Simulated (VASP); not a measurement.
# ScPt (Pm-3m) in VASP: notebook

ScPt is run at these levels: r2SCAN; tasks: single point, relaxation of cell and atoms, relaxation of the atoms.

All numbers are computed with VASP 6.6.1; they aren't measurements. Logs are shortened: lines on timing, memory, paths and dates and some standing lists are left out, and cuts for length are marked.

### Step 1. The cell of the first run

It takes space group Pm-3m (No. 221, cubic). The conventional cell has a = 3.330 Å, b = 3.330 Å, c = 3.330 Å, α = 90.00°, β = 90.00°, γ = 90.00°. Sc (site symmetry m-3m) has 8 Pt at 2.88 Å and 6 Sc at 3.33 Å within 3.8 Å. Within 3.8 Å of Pt (site symmetry m-3m) lie 8 Sc at 2.88 Å and 6 Pt at 3.33 Å.

### Step 2. Single point, r2SCAN

File POSCAR:

```
ScPt
1.0
    3.3302780200      0.0000000000      0.0000000000
    0.0000000000      3.3302780200      0.0000000000
    0.0000000000      0.0000000000      3.3302780200
Sc Pt
1 1
Direct
    0.5000000000      0.5000000000      0.5000000000
    0.0000000000      0.0000000000      0.0000000000
```

File INCAR.step1:

```
SYSTEM = ScPt
PREC = Accurate
ENCUT = 520
ISMEAR = -1
SIGMA = 0.1
LREAL = .FALSE.
LASPH = .TRUE.
NELM = 80
NBANDS = 18
GGA = PE
ALGO = Normal
EDIFF = 1E-4
LWAVE = .TRUE.
LCHARG = .FALSE.
```

File INCAR.step2:

```
SYSTEM = ScPt
PREC = Accurate
ENCUT = 520
EDIFF = 1E-6
ISMEAR = -1
SIGMA = 0.1
LREAL = .FALSE.
LASPH = .TRUE.
NELM = 80
ALGO = Normal
ISIF = 2
LWAVE = .FALSE.
LCHARG = .FALSE.
METAGGA = R2SCAN
LMIXTAU = .TRUE.
NBANDS = 18
ISTART = 1
```

File KPOINTS:

```
regular mesh
0
G
  10 10 10
  0 0 0
```

Potentials or basis: VASP PAW PBE potentials, release 64 (Sc_sv, Pt).

On the command line:

```console
cat potpaw_PBE.64/Sc_sv/POTCAR potpaw_PBE.64/Pt/POTCAR > POTCAR
cp INCAR.step1 INCAR
mpirun -np 1 vasp_std > vasp.out
cp INCAR.step2 INCAR
mpirun -np 1 vasp_std > vasp.out
```

OUTCAR:

```text
SYSTEM = ScPt
   PREC = Accurate
   ENCUT = 520
   EDIFF = 1E-6
   ISMEAR = -1
   LREAL = .FALSE.
   LASPH = .TRUE.
   NELM = 80
   ISIF = 2
   METAGGA = R2SCAN
   ISTART = 1

 ion  position               nearest neighbor table
   1  0.500  0.500  0.500-   2 2.88   2 2.88   2 2.88   2 2.88   2 2.88   2 2.88   2 2.88   2 2.88

   2  0.000  0.000  0.000-   1 2.88   1 2.88   1 2.88   1 2.88   1 2.88   1 2.88   1 2.88   1 2.88

  LATTYP: Found a simple cubic cell.
 ALAT       =     3.3302780200

  Lattice vectors:

 A1 = (   3.3302780200,   0.0000000000,   0.0000000000)
 A2 = (   0.0000000000,   3.3302780200,   0.0000000000)
 A3 = (   0.0000000000,   0.0000000000,   3.3302780200)

Analysis of symmetry for initial positions (statically):
=====================================================================
 Subroutine PRICEL returns:
 Original cell was already a primitive cell.

 Routine SETGRP: Setting up the symmetry group for a
 simple cubic supercell.

 Subroutine GETGRP returns: Found 48 space group operations
 (whereof 48 operations were pure point group operations)
 out of a pool of 48 trial point group operations.

The static configuration has the point symmetry O_h .

Analysis of symmetry for dynamics (positions and initial velocities):
=====================================================================
 Subroutine PRICEL returns:
 Original cell was already a primitive cell.

 Routine SETGRP: Setting up the symmetry group for a
 simple cubic supercell.

 Subroutine GETGRP returns: Found 48 space group operations
 (whereof 48 operations were pure point group operations)
 out of a pool of 48 trial point group operations.

The dynamic configuration has the point symmetry O_h .

 Subroutine INISYM returns: Found 48 space group operations
 (whereof 48 operations are pure point group operations),
 and found     1 'primitive' translations

----------------------------------------------------------------------------------------

                                     Primitive cell

  volume of cell :      36.9353

  direct lattice vectors                    reciprocal lattice vectors
     3.330278020  0.000000000  0.000000000     0.300275230  0.000000000  0.000000000
     0.000000000  3.330278020  0.000000000     0.000000000  0.300275230  0.000000000
     0.000000000  0.000000000  3.330278020     0.000000000  0.000000000  0.300275230

  length of vectors
     3.330278020  3.330278020  3.330278020     0.300275230  0.300275230  0.300275230

  position of ions in fractional coordinates (direct lattice)
     0.500000000  0.500000000  0.500000000
     0.000000000  0.000000000  0.000000000

  ion indices of the primitive-cell ions
   primitive index   ion index
                 1           1
                 2           2

----------------------------------------------------------------------------------------

 KPOINTS: regular mesh

Automatic generation of k-mesh.
 Grid dimensions read from file:
 generate k-points for:   10   10   10

 Generating k-lattice:

  Cartesian coordinates                     Fractional coordinates (reciprocal lattice)
     0.030027523  0.000000000  0.000000000     0.100000000  0.000000000  0.000000000
     0.000000000  0.030027523  0.000000000     0.000000000  0.100000000  0.000000000
     0.000000000  0.000000000  0.030027523     0.000000000  0.000000000  0.100000000

  Length of vectors
     0.030027523  0.030027523  0.030027523

  Shift w.r.t. Gamma in fractional coordinates (k-lattice)
     0.000000000  0.000000000  0.000000000

 Subroutine IBZKPT returns following result:
 ===========================================

 Found     56 irreducible k-points:

 Following reciprocal coordinates:
            Coordinates               Weight
  0.000000  0.000000  0.000000      1.000000
  0.100000  0.000000  0.000000      6.000000
  0.200000  0.000000  0.000000      6.000000
  0.300000  0.000000  0.000000      6.000000
  0.400000  0.000000  0.000000      6.000000
  0.500000  0.000000  0.000000      3.000000
[... 16 lines left out ...]
  0.200000  0.100000  0.100000     24.000000
  0.300000  0.100000  0.100000     24.000000
 [... further k-points ...]
   k-points           NKPTS =     56   k-points in BZ     NKDIM =     56   number of bands    NBANDS=     18
   number of dos      NEDOS =    301   number of ions     NIONS =      2
   total plane-waves  NPLWV =  21952
   dimension x,y,z NGX =    28 NGY =   28 NGZ =   28
   dimension x,y,z NGXF=    56 NGYF=   56 NGZF=   56
   ions per type =               1   1
   NGX,Y,Z   is equivalent  to a cutoff of  13.98, 13.98, 13.98 a.u.
   NGXF,Y,Z  is equivalent  to a cutoff of  27.95, 27.95, 27.95 a.u.
 SYSTEM =  ScPt
   PREC   = accura    normal or accurate (medium, high low for compatibility)
   ISTART =      1    job   : 0-new  1-cont  2-samecut
   ICHARG =      0    charge: 1-file 2-atom 10-const
   ISPIN  =      1    spin polarized calculation?
   LNONCOLLINEAR =      F non collinear calculations
   LSORBIT =      F    spin-orbit coupling
   LASPH  =      T    aspherical Exc in radial PAW
   ENCUT  =  520.0 eV  38.22 Ry    6.18 a.u.   6.19  6.19  6.19*2*pi/ulx,y,z
   NELM   =     80;   NELMIN=  2; NELMDL=  0     # of ELM steps
   EDIFF  = 0.1E-05   stopping-criterion for ELM
   LREAL  =      F    real-space projection
   EDIFFG = 0.1E-04   stopping-criterion for IOM
   NSW    =      0    number of steps for IOM
   IBRION =     -1    ionic relax: 0-MD 1-quasi-New 2-CG
   NFREE  =      0    steps in history (QN), initial steepest desc. (CG)
   ISIF   =      2    stress and relaxation
   ISYM   =      2    0-nonsym 1-usesym 2-fastsym
   POTIM  = 0.5000    time-step for ionic-motion
   TEBEG  =    0.0;   TEEND  =   0.0 temperature during run
   PSTRESS=    0.0 pullay stress
   NELECT =      21.0000    total number of electrons
   NUPDOWN=      -1.0000    fix difference up-down
   EMIN   =  10.00;   EMAX   =-10.00  energy-range for DOS
   EFERMI =   0.00;   METHOD = LEGACY
   ISMEAR =    -1;   SIGMA  =   0.10  broadening in eV -4-tet -1-fermi 0-gaus
   EFERMI_NEDOS =   21; number of points for ismear=-14 and -15
   IALGO  =     38    algorithm
   IMIX   =      4    mixing-type and parameters
     AMIX     =   0.40;   BMIX     =  1.00
     AMIX_MAG =   1.60;   BMIX_MAG =  1.00
  volume/ion in A,a.u.               =      18.47       124.63
  Fermi-wavevector in a.u.,A,eV,Ry     =   1.356232  2.562908 25.026097  1.839366
  Thomas-Fermi vector in A             =   2.483253
   LORBIT       =      0    0 simple, 1 ext, 2 COOP (PROOUT), +10 PAW based schemes
   METAGGA = R2SCAN    functional components
   LHFCALC =     F    Hartree Fock is set to
   AEXX    =    0.0000 exact exchange contribution
   IVDW    =     0    specifies the selected vdW correction
   LEPSILON=     F    determine dielectric tensor
   LRPA    =     F    only Hartree local field effects (RPA)
 non-spin polarized calculation
  energy-cutoff  :      520.00
  volume of cell :       36.94
 maximum number of plane-waves:      1021
 NGX is ok and might be reduce to    28
   NGX = 13   NGY = 13   NGZ = 13

 number of electron      21.0000003 magnetization

 Free energy of the ion-electron system (eV)
  ---------------------------------------------------
  ext. energy  EPLUGINS =         0.00000000
  ---------------------------------------------------
  free energy    TOTEN  =       -65.48680060 eV

  energy without entropy =      -65.43938603  energy(sigma->0) =      -65.46309331

 E-fermi :   7.4098     XC(G=0): -12.5988

 val. band max:        7.3597157340   @ k =   0.5000   0.5000   0.1000
 cond. band min:       7.4342513987   @ k =   0.5000   0.4000   0.3000
 fundamental gap:      0.0745356648
 Fermi energy:         7.4098161104

 k-point     1 :       0.0000    0.0000    0.0000
  band No.  band energies     occupation
      1     -44.7702      2.00000
      2     -22.3260      2.00000
      3     -22.3260      2.00000
      4     -22.3260      2.00000
      5      -0.8367      2.00000
      6       2.2828      2.00000
[... 10 lines left out ...]
     17      14.6996      0.00000
     18      14.6996      0.00000

 k-point     2 :       0.1000    0.0000    0.0000
  band No.  band energies     occupation
      1     -44.7685      2.00000
      2     -22.3448      2.00000
      3     -22.3250      2.00000
      4     -22.3250      2.00000
      5      -0.6565      2.00000
      6       2.3450      2.00000
[... 10 lines left out ...]
     17      15.2696      0.00000
     18      15.2696      0.00000

 k-point     3 :       0.2000    0.0000    0.0000
  band No.  band energies     occupation
      1     -44.7642      2.00000
      2     -22.3938      2.00000
      3     -22.3223      2.00000
      4     -22.3223      2.00000
      5      -0.1434      2.00000
      6       2.5181      2.00000
[... 10 lines left out ...]
     17      16.6021      0.00000
     18      16.6021      0.00000

 k-point     4 :       0.3000    0.0000    0.0000
  band No.  band energies     occupation
      1     -44.7589      2.00000
      2     -22.4538      2.00000
      3     -22.3189      2.00000
      4     -22.3189      2.00000
      5       0.6016      2.00000
      6       2.7575      2.00000
[... 10 lines left out ...]
     17      18.2785      0.00000
     18      18.2785      0.00000

 k-point     5 :       0.4000    0.0000    0.0000
  band No.  band energies     occupation
      1     -44.7546      2.00000
      2     -22.5018      2.00000
      3     -22.3162      2.00000
      4     -22.3162      2.00000
      5       1.3355      2.00000
      6       2.9790      2.00000
[... 10 lines left out ...]
     17      20.0417      0.00000
     18      20.0417      0.00000

 k-point     6 :       0.5000    0.0000    0.0000
  band No.  band energies     occupation
      1     -44.7530      2.00000
      2     -22.5201      2.00000
      3     -22.3152      2.00000
      4     -22.3152      2.00000
      5       1.6550      2.00000
      6       3.0724      2.00000
[... 10 lines left out ...]
     17      21.1516      0.00000
     18      21.1562      0.00000

 k-point     7 :       0.1000    0.1000    0.0000
  band No.  band energies     occupation
      1     -44.7669      2.00000
      2     -22.3459      2.00000
      3     -22.3412      2.00000
      4     -22.3239      2.00000
      5      -0.4803      2.00000
      6       2.4245      2.00000
[... 10 lines left out ...]
     17      14.6100      0.00000
     18      15.7186      0.00000

 k-point     8 :       0.2000    0.1000    0.0000
  band No.  band energies     occupation
      1     -44.7627      2.00000
      2     -22.3922      2.00000
      3     -22.3399      2.00000
      4     -22.3209      2.00000
      5       0.0194      2.00000
      6       2.5939      2.00000
[... 10 lines left out ...]
     17      15.7107      0.00000
     18      16.8712      0.00000
[... 229 lines left out ...]
     17      14.2452      0.00000
     18      17.2335      0.00000

 k-point    20 :       0.5000    0.4000    0.0000
  band No.  band energies     occupation
      1     -44.7400      2.00000
      2     -22.4859      2.00000
      3     -22.4665      2.00000
      4     -22.2968      2.00000
      5       1.9162      2.00000
      6       2.2485      2.00000
[... 10 lines left out ...]
     17      14.1483      0.00000
     18      16.7985      0.00000

 k-point    21 :       0.5000    0.5000    0.0000
  band No.  band energies     occupation
      1     -44.7387      2.00000
      2     -22.4823      2.00000
      3     -22.4823      2.00000
      4     -22.2948      2.00000
      5       1.8919      2.00000
      6       2.1514      2.00000
[... 10 lines left out ...]
     17      13.8096      0.00000
     18      16.4623      0.00000

 k-point    22 :       0.1000    0.1000    0.1000
  band No.  band energies     occupation
      1     -44.7653      2.00000
      2     -22.3463      2.00000
      3     -22.3402      2.00000
      4     -22.3402      2.00000
      5      -0.3070      2.00000
      6       2.5333      2.00000
[... 10 lines left out ...]
     17      14.8832      0.00000
     18      14.9499      0.00000

 k-point    23 :       0.2000    0.1000    0.1000
  band No.  band energies     occupation
      1     -44.7612      2.00000
      2     -22.3904      2.00000
      3     -22.3396      2.00000
      4     -22.3374      2.00000
      5       0.1830      2.00000
      6       2.6853      2.00000
[... 10 lines left out ...]
     17      15.7871      0.00000
     18      16.1246      0.00000

 k-point    24 :       0.3000    0.1000    0.1000
  band No.  band energies     occupation
      1     -44.7560      2.00000
      2     -22.4487      2.00000
      3     -22.3345      2.00000
      4     -22.3340      2.00000
      5       0.8838      2.00000
      6       2.8947      2.00000
[... 10 lines left out ...]
     17      16.9213      0.00000
     18      17.6199      0.00000

 [... further k-points ...]

------------------------ aborting loop because EDIFF is reached ----------------------------------------

  FORCE on cell =-STRESS in cart. coord.  units (eV):
  Direction    XX          YY          ZZ          XY          YZ          ZX
  --------------------------------------------------------------------------------------
  -------------------------------------------------------------------------------------
  Total       -1.1446154     -1.1446154     -1.1446154     -0.0000000     -0.0000000      0.0000000
  in kB      -49.6510794    -49.6510794    -49.6510794     -0.0000000     -0.0000000      0.0000000
  external PRESSURE =     -49.6510794 kB  Pullay stress =       0.0000000 kB

 VOLUME and BASIS-vectors are now :
 -----------------------------------------------------------------------------
  energy-cutoff  :      520.00
  volume of cell :       36.94
      direct lattice vectors                 reciprocal lattice vectors
     3.330278020  0.000000000  0.000000000     0.300275230  0.000000000  0.000000000
     0.000000000  3.330278020  0.000000000     0.000000000  0.300275230  0.000000000
     0.000000000  0.000000000  3.330278020     0.000000000  0.000000000  0.300275230

 POSITION                                       TOTAL-FORCE (eV/Angst)
 -----------------------------------------------------------------------------------
      1.66514      1.66514      1.66514         0.000000      0.000000      0.000000
      0.00000      0.00000      0.00000         0.000000      0.000000      0.000000
 -----------------------------------------------------------------------------------
    total drift:                                0.000000      0.000000      0.000000

  FREE ENERGIE OF THE ION-ELECTRON SYSTEM (eV)
  ---------------------------------------------------
  free  energy   TOTEN  =       -65.4868005964 eV

  energy  without entropy=      -65.4393860301  energy(sigma->0) =      -65.46309331
```

Run time: 76 s. Hardware: 1 thread of Intel Xeon 6975P-C (Granite Rapids), shared host; peak memory 0.19 GiB.

What came out:

- Free energy: -65.4868 eV
- Pressure: -5.0 GPa
- Band gap on the k mesh: zero (an odd number of electrons rules out a gap without spin polarisation)

Caveat: the cell stands under tension; the PAW data sets were made with another functional, which shifts forces and pressure a little; spin-orbit coupling is left out, which moves the levels of the heavy elements.

### Step 3. Single point, r2SCAN

This run uses another cell than the first one, of 18.82 Å³/atom.

File POSCAR:

```
ScPt
1.0
    3.3514905500      0.0000000000      0.0000000000
    0.0000000000      3.3514905500      0.0000000000
    0.0000000000      0.0000000000      3.3514905500
Sc Pt
1 1
Direct
    0.5000000000      0.5000000000      0.5000000000
    0.0000000000      0.0000000000      0.0000000000
```

File INCAR.step1:

```
SYSTEM = ScPt
PREC = Accurate ; ENCUT = 520
ISMEAR = -1 ; SIGMA = 0.1
LREAL = .False. ; LASPH = .True.
NELM = 100 ; NBANDS = 18
GGA = PE ; ALGO = Normal
EDIFF = 1E-4 ; LWAVE = .True.
LCHARG = .False.
```

File INCAR.step2:

```
SYSTEM = ScPt
PREC = Accurate ; ENCUT = 520
EDIFF = 1E-6 ; ISMEAR = -1
SIGMA = 0.1 ; LREAL = .False.
LASPH = .True. ; NELM = 100
ALGO = Normal ; ISIF = 2
LWAVE = .False. ; LCHARG = .False.
METAGGA = R2SCAN ; LMIXTAU = .True.
NBANDS = 18 ; ISTART = 1
```

File KPOINTS:

```
Automatic mesh
0
Gamma
  10 10 10
  0 0 0
```

Potentials or basis: VASP PAW PBE potentials, release 64 (Sc_sv, Pt).

On the command line:

```console
cat potpaw_PBE.64/Sc_sv/POTCAR potpaw_PBE.64/Pt/POTCAR > POTCAR
cp INCAR.step1 INCAR
mpirun -np 1 vasp_std > vasp.out
cp INCAR.step2 INCAR
mpirun -np 1 vasp_std > vasp.out
```

Wall time 88 s (1 thread of Intel Xeon 6975P-C (Granite Rapids), shared host); peak memory 0.19 GiB.

The run converged. Its results:

| Item | Value |
| --- | --- |
| Free energy | -65.4599 eV |
| Pressure | -7.3 GPa |
| Band gap on the k mesh | zero (an odd number of electrons rules out a gap without spin polarisation) |

Levels at points of the mesh, in eV from the Fermi level:
| k point | band 6 | band 7 | band 8 | band 9 | band 10 | band 11 | band 12 | band 13 | band 14 | band 15 |
| --- | --- | --- | --- | --- | --- | --- | --- | --- | --- | --- |
| (0.00, 0.00, 0.00) | -4.99 | -4.99 | -2.80 | -2.80 | -2.80 | 1.58 | 1.58 | 3.34 | 3.34 | 3.34 |
| (0.50, 0.00, 0.00) | -4.22 | -3.25 | -3.21 | -3.21 | -2.44 | -1.01 | 0.21 | 1.28 | 1.28 | 2.70 |
| (0.50, 0.50, 0.00) | -5.14 | -3.77 | -3.77 | -1.61 | -0.85 | 0.18 | 0.18 | 2.03 | 3.37 | 3.37 |
| (0.50, 0.50, 0.50) | -4.28 | -4.28 | -1.56 | -1.56 | -1.29 | -1.29 | -1.29 | 2.80 | 3.62 | 3.62 |

Caveat: the cell stands under tension; the PAW data sets were made with another functional, which shifts forces and pressure a little; spin-orbit coupling is left out, which moves the levels of the heavy elements.

[end of part 1 of 2]

The gap in the log of VASP goes by the Fermi energy; the results here count the filled bands.